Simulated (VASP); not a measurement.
# TaFe2 (P6_3/mmc) in VASP: single point with BLYP

Aim: the single point of TaFe2 with BLYP.

Program: VASP 6.6.1. These are calculated values, not measurements. Logs are shortened: lines on timing, memory, paths and dates and some standing lists are left out, and cuts for length are marked.

## Step 1: The cell of the first run

The structure is hexagonal, space group P6_3/mmc (No. 194). Conventional cell: a = 4.845 Å, b = 4.845 Å, c = 7.934 Å, α = 90.00°, β = 90.00°, γ = 120.00°. Ta (site symmetry 3m) has 12 Fe at 2.84 to 2.85 Å and 4 Ta at 2.95 to 2.97 Å within 3.7 Å. Fe (site symmetry mm2) has 6 Fe at 2.40 to 2.45 Å and 6 Ta at 2.84 to 2.85 Å within 3.2 Å. Within 3.2 Å of Fe (site symmetry -3m) lie 6 Fe at 2.44 Å and 6 Ta at 2.84 Å.

## Step 2: Single point, BLYP, collinear spin, ferromagnetic start

Input file INCAR:

```
  PREC = Accurate
  ENCUT = 520
  EDIFF = 1E-6
  ISMEAR = 0
  SIGMA = 0.1
  LREAL = False
  LASPH = True
  NELM = 150
  ALGO = Normal
  ISIF = 2
  LWAVE = False
  LCHARG = False
  ISPIN = 2
  MAGMOM = 0 0 0 0 4 4 4 4 4 4 4 4
  LORBIT = 11
  LMAXMIX = 4
  GGA = B5
  ALDAX = 1.0
  AGGAX = 1.0
  AGGAC = 1.0
  ALDAC = 0.0
  NBANDS = 70
  KPAR = 4
```

Input file KPOINTS:

```
regular mesh
0
Gamma
  9 9 4
```

Input file POSCAR:

```
TaFe2
1.0
    4.8450278240      0.0000000000      0.0000000000
   -2.4225139120      4.1959171776      0.0000000000
    0.0000000000      0.0000000000      7.9342544730
Ta Fe
4 8
Direct
    0.6666666667      0.3333333333      0.4361978850
    0.3333333333      0.6666666667      0.9361978850
    0.3333333333      0.6666666667      0.5638021150
    0.6666666667      0.3333333333      0.0638021150
    0.3367270641      0.1683635320      0.7500000000
    0.1683635320      0.8316364680      0.2500000000
    0.1683635320      0.3367270641      0.2500000000
    0.8316364680      0.6632729359      0.7500000000
    0.0000000000      0.0000000000      0.0000000000
    0.6632729359      0.8316364680      0.2500000000
    0.8316364680      0.1683635320      0.7500000000
    0.0000000000      0.0000000000      0.5000000000
```

Potentials or basis: VASP PAW PBE potentials, release 64 (Ta_pv, Fe).

Run with:

```bash
$ cat potpaw_PBE.64/Ta_pv/POTCAR potpaw_PBE.64/Fe/POTCAR > POTCAR
$ mpirun -np 4 vasp_std > vasp.out
```

OUTCAR:

```text
PREC = Accurate
   ENCUT = 520
   EDIFF = 1E-6
   ISMEAR = 0
   LREAL = False
   LASPH = True
   NELM = 150
   ISIF = 2
   ISPIN = 2
   LORBIT = 11
   GGA = B5

 ion  position               nearest neighbor table
   1  0.667  0.333  0.436-  10 2.84   7 2.84   6 2.84   6 2.84  10 2.84   7 2.84  12 2.84  12 2.84
                            12 2.84   8 2.85  11 2.85   5 2.85   4 2.95   3 2.97   3 2.97   3 2.97
   2  0.333  0.667  0.936-   5 2.84   8 2.84  11 2.84  11 2.84   5 2.84   8 2.84   9 2.84   9 2.84
                             9 2.84   7 2.85   6 2.85  10 2.85   3 2.95   4 2.97   4 2.97   4 2.97
   3  0.333  0.667  0.564-   5 2.84   8 2.84  11 2.84  11 2.84   5 2.84   8 2.84  12 2.84  12 2.84
                            12 2.84   7 2.85   6 2.85  10 2.85   2 2.95   1 2.97   1 2.97   1 2.97
   4  0.667  0.333  0.064-  10 2.84   7 2.84   6 2.84   6 2.84  10 2.84   7 2.84   9 2.84   9 2.84
                             9 2.84   8 2.85  11 2.85   5 2.85   1 2.95   2 2.97   2 2.97   2 2.97
   5  0.337  0.168  0.750-   8 2.40  11 2.40   9 2.44  12 2.44   8 2.45  11 2.45   2 2.84   3 2.84
                             2 2.84   3 2.84   1 2.85   4 2.85
   6  0.168  0.832  0.250-   7 2.40  10 2.40   9 2.44  12 2.44   7 2.45  10 2.45   1 2.84   4 2.84
                             4 2.84   1 2.84   3 2.85   2 2.85
   7  0.168  0.337  0.250-   6 2.40  10 2.40   9 2.44  12 2.44   6 2.45  10 2.45   4 2.84   1 2.84
                             1 2.84   4 2.84   3 2.85   2 2.85
   8  0.832  0.663  0.750-   5 2.40  11 2.40   9 2.44  12 2.44   5 2.45  11 2.45   3 2.84   2 2.84
                             2 2.84   3 2.84   1 2.85   4 2.85
   9  0.000  0.000  0.000-   6 2.44  11 2.44   8 2.44   7 2.44  10 2.44   5 2.44   2 2.84   4 2.84
                             2 2.84   4 2.84   4 2.84   2 2.84
  10  0.663  0.832  0.250-   7 2.40   6 2.40   9 2.44  12 2.44   7 2.45   6 2.45   1 2.84   4 2.84
                             1 2.84   4 2.84   3 2.85   2 2.85
  11  0.832  0.168  0.750-   8 2.40   5 2.40   9 2.44  12 2.44   8 2.45   5 2.45   3 2.84   2 2.84
                             2 2.84   3 2.84   4 2.85   1 2.85
  12  0.000  0.000  0.500-   6 2.44  11 2.44   8 2.44   7 2.44  10 2.44   5 2.44   1 2.84   3 2.84
                             3 2.84   1 2.84   1 2.84   3 2.84

  LATTYP: Found a hexagonal cell.
 ALAT       =     4.8450278240
 C/A-ratio  =     1.6376076178

  Lattice vectors:

 A1 = (   4.8450278240,   0.0000000000,   0.0000000000)
 A2 = (  -2.4225139120,   4.1959171776,   0.0000000000)
 A3 = (   0.0000000000,   0.0000000000,   7.9342544730)

Analysis of symmetry for initial positions (statically):
=====================================================================
 Subroutine PRICEL returns:
 Original cell was already a primitive cell.

 Routine SETGRP: Setting up the symmetry group for a
 hexagonal supercell.

 Subroutine GETGRP returns: Found 24 space group operations
 (whereof 12 operations were pure point group operations)
 out of a pool of 24 trial point group operations.

The static configuration has the point symmetry D_3d.
 The point group associated with its full space group is D_6h.

Analysis of symmetry for dynamics (positions and initial velocities):
=====================================================================
 Subroutine PRICEL returns:
 Original cell was already a primitive cell.

 Routine SETGRP: Setting up the symmetry group for a
 hexagonal supercell.

 Subroutine GETGRP returns: Found 24 space group operations
 (whereof 12 operations were pure point group operations)
 out of a pool of 24 trial point group operations.

The dynamic configuration has the point symmetry D_3d.
 The point group associated with its full space group is D_6h.

Analysis of structural, dynamic, and magnetic symmetry:
=====================================================================
 Subroutine PRICEL returns:
 Original cell was already a primitive cell.

 Routine SETGRP: Setting up the symmetry group for a
 hexagonal supercell.

 Subroutine GETGRP returns: Found 24 space group operations
 (whereof 12 operations were pure point group operations)
 out of a pool of 24 trial point group operations.

The overall configuration has the point symmetry D_3d.
 The point group associated with its full space group is D_6h.

 Subroutine INISYM returns: Found 24 space group operations
 (whereof 12 operations are pure point group operations),
 and found     1 'primitive' translations

----------------------------------------------------------------------------------------

                                     Primitive cell

  volume of cell :     161.2981

  direct lattice vectors                    reciprocal lattice vectors
     4.845027824  0.000000000  0.000000000     0.206397164  0.119163458  0.000000000
    -2.422513912  4.195917178  0.000000000     0.000000000  0.238326916  0.000000000
     0.000000000  0.000000000  7.934254473     0.000000000  0.000000000  0.126035786

  length of vectors
     4.845027824  4.845027824  7.934254473     0.238326916  0.238326916  0.126035786

  position of ions in fractional coordinates (direct lattice)
     0.666666667  0.333333333  0.436197885
     0.333333333  0.666666667  0.936197885
     0.333333333  0.666666667  0.563802115
     0.666666667  0.333333333  0.063802115
     0.336727064  0.168363532  0.750000000
[... 81 lines left out ...]
   ions per type =               4   8
   NGX,Y,Z   is equivalent  to a cutoff of  12.35, 12.35, 12.57 a.u.
   NGXF,Y,Z  is equivalent  to a cutoff of  24.71, 24.71, 25.14 a.u.
 SYSTEM =  unknown system
   PREC   = accura    normal or accurate (medium, high low for compatibility)
   ISTART =      0    job   : 0-new  1-cont  2-samecut
   ICHARG =      2    charge: 1-file 2-atom 10-const
   ISPIN  =      2    spin polarized calculation?
   LNONCOLLINEAR =      F non collinear calculations
   LSORBIT =      F    spin-orbit coupling
   LASPH  =      T    aspherical Exc in radial PAW
   ENCUT  =  520.0 eV  38.22 Ry    6.18 a.u.   9.01  9.01 14.75*2*pi/ulx,y,z
   NELM   =    150;   NELMIN=  2; NELMDL= -5     # of ELM steps
   EDIFF  = 0.1E-05   stopping-criterion for ELM
   LREAL  =      F    real-space projection
   EDIFFG = 0.1E-04   stopping-criterion for IOM
   NSW    =      0    number of steps for IOM
   IBRION =     -1    ionic relax: 0-MD 1-quasi-New 2-CG
   NFREE  =      0    steps in history (QN), initial steepest desc. (CG)
   ISIF   =      2    stress and relaxation
   ISYM   =      2    0-nonsym 1-usesym 2-fastsym
   POTIM  = 0.5000    time-step for ionic-motion
   TEBEG  =    0.0;   TEEND  =   0.0 temperature during run
   PSTRESS=    0.0 pullay stress
   NELECT =     108.0000    total number of electrons
   NUPDOWN=      -1.0000    fix difference up-down
   EMIN   =  10.00;   EMAX   =-10.00  energy-range for DOS
   EFERMI =   0.00;   METHOD = LEGACY
   ISMEAR =     0;   SIGMA  =   0.10  broadening in eV -4-tet -1-fermi 0-gaus
   EFERMI_NEDOS =   21; number of points for ismear=-14 and -15
   IALGO  =     38    algorithm
   IMIX   =      4    mixing-type and parameters
     AMIX     =   0.40;   BMIX     =  1.00
     AMIX_MAG =   1.60;   BMIX_MAG =  1.00
  volume/ion in A,a.u.               =      13.44        90.71
  Fermi-wavevector in a.u.,A,eV,Ry     =   1.432209  2.706482 27.908567  2.051222
  Thomas-Fermi vector in A             =   2.551861
   LORBIT       =     11    0 simple, 1 ext, 2 COOP (PROOUT), +10 PAW based schemes
   GGA     = B5    functional components
   LHFCALC =     F    Hartree Fock is set to
   AEXX    =    0.0000 exact exchange contribution
   IVDW    =     0    specifies the selected vdW correction
   LEPSILON=     F    determine dielectric tensor
   LRPA    =     F    only Hartree local field effects (RPA)
 spin polarized calculation
 Gauss-broadening in eV      SIGMA  =   0.10
  energy-cutoff  :      520.00
  volume of cell :      161.30
 maximum number of plane-waves:      4395
 NGX is ok and might be reduce to    36
   NGX = 17   NGY = 17   NGZ = 29

 number of electron     108.0000084 magnetization      10.4840249

 number of electron     108.0000085 magnetization       8.8369531

 Free energy of the ion-electron system (eV)
  ---------------------------------------------------
  ext. energy  EPLUGINS =         0.00000000
  ---------------------------------------------------
  free energy    TOTEN  =      -100.58660456 eV

  energy without entropy =     -100.50285462  energy(sigma->0) =     -100.54472959

 E-fermi :   6.5787     XC(G=0): -12.3707

 val. band max:        6.5779606853   @ k =   0.0000   0.0000   0.0000
 cond. band min:       6.5791079514   @ k =   0.3333   0.2222   0.0000
 fundamental gap:      0.0011472662
 Fermi energy:         6.5787038101

 spin component 1

 k-point     1 :       0.0000    0.0000    0.0000
  band No.  band energies     occupation
      1     -27.8904      1.00000
      2     -27.8904      1.00000
      3     -27.8704      1.00000
      4     -27.8607      1.00000
      5     -27.8607      1.00000
      6     -27.8584      1.00000
[... 1645 lines left out ...]
     65       7.2955      0.00000
     66       7.4523      0.00000

 [... further k-points ...]

 spin component 2

 k-point     1 :       0.0000    0.0000    0.0000
  band No.  band energies     occupation
      1     -28.0143      1.00000
      2     -28.0143      1.00000
      3     -27.9874      1.00000
      4     -27.9844      1.00000
      5     -27.9844      1.00000
      6     -27.9752      1.00000
[... 1645 lines left out ...]
     65       8.0325      0.00000
     66       8.1481      0.00000

 [... further k-points ...]

 [bands above 66 left out]

------------------------ aborting loop because EDIFF is reached ----------------------------------------

  FORCE on cell =-STRESS in cart. coord.  units (eV):
  Direction    XX          YY          ZZ          XY          YZ          ZX
  --------------------------------------------------------------------------------------
  -------------------------------------------------------------------------------------
  Total        0.2731335      0.2731335      0.3639903      0.0000000      0.0000000      0.0000000
  in kB        2.7130405      2.7130405      3.6155224      0.0000000      0.0000000      0.0000000
  external PRESSURE =       3.0138678 kB  Pullay stress =       0.0000000 kB

 VOLUME and BASIS-vectors are now :
 -----------------------------------------------------------------------------
  energy-cutoff  :      520.00
  volume of cell :      161.30
      direct lattice vectors                 reciprocal lattice vectors
     4.845027824  0.000000000  0.000000000     0.206397164  0.119163458  0.000000000
    -2.422513912  4.195917178  0.000000000     0.000000000  0.238326916  0.000000000
     0.000000000  0.000000000  7.934254473     0.000000000  0.000000000  0.126035786

 POSITION                                       TOTAL-FORCE (eV/Angst)
 -----------------------------------------------------------------------------------
      2.42251      1.39864      3.46091         0.000000     -0.000000      0.005746
     -0.00000      2.79728      7.42803         0.000000     -0.000000      0.005746
     -0.00000      2.79728      4.47335        -0.000000     -0.000000     -0.005746
      2.42251      1.39864      0.50622         0.000000     -0.000000     -0.005746
      1.22359      0.70644      5.95069         0.009839      0.005681     -0.000000
     -1.19892      3.48948      1.98356         0.009839     -0.005681      0.000000
     -0.00000      1.41288      1.98356         0.000000      0.011361      0.000000
      2.42251      2.78304      5.95069        -0.000000     -0.011361     -0.000000
      0.00000      0.00000      0.00000         0.000000     -0.000000      0.000000
      1.19892      3.48948      1.98356        -0.009839     -0.005681      0.000000
      3.62144      0.70644      5.95069        -0.009839      0.005681      0.000000
      0.00000      0.00000      3.96713         0.000000     -0.000000      0.000000
 -----------------------------------------------------------------------------------
    total drift:                               -0.000000      0.000000     -0.000000

  FREE ENERGIE OF THE ION-ELECTRON SYSTEM (eV)
  ---------------------------------------------------
  free  energy   TOTEN  =      -100.5866045570 eV

  energy  without entropy=     -100.5028546164  energy(sigma->0) =     -100.54472959

 total charge

# of ion       s       p       d       tot
------------------------------------------
    1        0.353   6.176   2.263   8.793
    2        0.353   6.176   2.263   8.793
    3        0.353   6.176   2.263   8.793
    4        0.353   6.176   2.263   8.793
    5        0.518   0.576   6.316   7.409
    6        0.518   0.576   6.316   7.409
    7        0.518   0.576   6.316   7.409
    8        0.518   0.576   6.316   7.409
    9        0.511   0.568   6.328   7.406
   10        0.518   0.576   6.316   7.409
   11        0.518   0.576   6.316   7.409
   12        0.511   0.568   6.328   7.406
--------------------------------------------------
tot          5.541  29.297  59.603  94.440

 magnetization (x)

# of ion       s       p       d       tot
------------------------------------------
    1       -0.006  -0.025  -0.195  -0.226
    2       -0.006  -0.025  -0.195  -0.226
    3       -0.006  -0.025  -0.195  -0.226
    4       -0.006  -0.025  -0.195  -0.226
    5       -0.001  -0.010   1.388   1.377
    6       -0.001  -0.010   1.388   1.377
    7       -0.001  -0.010   1.388   1.377
    8       -0.001  -0.010   1.388   1.377
    9       -0.005  -0.022   0.913   0.886
   10       -0.001  -0.010   1.388   1.377
   11       -0.001  -0.010   1.388   1.377
   12       -0.005  -0.022   0.913   0.886
--------------------------------------------------
tot         -0.039  -0.204   9.371   9.128
```

Wall time 5.1 min (4 MPI ranks of Intel Xeon Platinum 8488C (Sapphire Rapids), shared host); peak memory 0.71 GiB.

Results:

| Quantity | Value |
| --- | --- |
| Free energy | -100.5866 eV |
| Pressure | 0.3 GPa |
| Largest force | 0.011 eV/Å |
| Net moment | 8.84 μB per cell |
| Site moments | Ta -0.23; Fe +1.38, +0.89 (each value once) μB |
| Valence electrons inside the program's atomic spheres | Ta 8.79; Fe 7.41 |

Forces on the atoms (eV/Å):
```
Ta   0.000  0.000  0.006
Ta   0.000  0.000  0.006
Ta   0.000  0.000 -0.006
Ta   0.000  0.000 -0.006
Fe   0.010  0.006  0.000
Fe   0.010 -0.006  0.000
Fe   0.000  0.011  0.000
Fe   0.000 -0.011  0.000
Fe   0.000  0.000  0.000
Fe  -0.010 -0.006  0.000
Fe  -0.010  0.006  0.000
Fe   0.000  0.000  0.000
```

Stress tensor (GPa, compression positive):
```
0.27 0.00 0.00
0.00 0.27 0.00
0.00 0.00 0.36
```

Levels at points of the mesh, in eV from the Fermi level:
Spin up:
| k point | band 56 | band 57 | band 58 | band 59 | band 60 | band 61 |
| --- | --- | --- | --- | --- | --- | --- |
| (0.00, 0.00, 0.00) | -0.61 | -0.57 | 0.00 | 0.00 | 0.14 | 0.20 |
| (0.00, 0.00, 0.50) | -0.03 | -0.03 | -0.03 | 0.42 | 0.42 | 0.42 |
Spin down:
```tsv
k point	band 48	band 49	band 50	band 51	band 52	band 53
(0.00, 0.00, 0.00)	-0.15	-0.15	0.21	0.21	0.28	0.28
(0.00, 0.00, 0.50)	-0.06	0.21	0.21	0.21	0.21	0.49
```

Caveat: the PAW data sets were made with another functional, which shifts forces and pressure a little; spin-orbit coupling is left out, which moves the levels of the heavy elements.
